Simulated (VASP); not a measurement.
Cost and result of VASP (PAW) for the bulk modulus of ZnSe (zinc blende). Static lattice, third-order Birch-Murnaghan fit over five volumes. The cost counts the five points of the equation of state, with the same mesh and cut-off at every level. With PBE it took about 60 core-seconds. Times come from single runs on busy shared machines, so they are rough: good to a factor of about 2.

Measured: 62.4 GPa (as given by Cormac Toher et al., Physical Review Materials (2017), arXiv:1611.05714). Zero-point and thermal motion soften the real crystal but are missing from the static values, so errors of a few per cent aren't the functional's alone.

| level | k-mesh | cut-off (eV) | bulk modulus (GPa) | error (%) | cost over PBE |
|---|---|---|---|---|---|
| LDA | 8×8×8 | 520 | 71.4 | +14.4 | within a factor of 2 |
| PBEsol | 8×8×8 | 520 | … | … | within a factor of 2 |
| PBE | 8×8×8 | 520 | 56.7 | -9.2 | reference |
| r2SCAN | 8×8×8 | 520 | 65.8 | +5.4 | about 6 times |
| SCAN | 8×8×8 | 520 | … | … | about 6 times |

Q: What belongs in the gaps?

A: 
- PBEsol, bulk modulus (GPa): 65.0
- PBEsol, error (%): +4.1
- SCAN, bulk modulus (GPa): 66.6
- SCAN, error (%): +6.7

SCAN's energies scatter more about the fitted curve than those of the other levels, and its fit gives an unusually high pressure derivative of 6.1 (the others: 4.4 to 4.6). Its bulk modulus is thus less certain, and the small difference from r2SCAN isn't resolved.

Left out are levels that failed, ran on another kind of processor or have no fit band path; at most nine are shown.

The compound is ZnSe in the zinc blende structure.
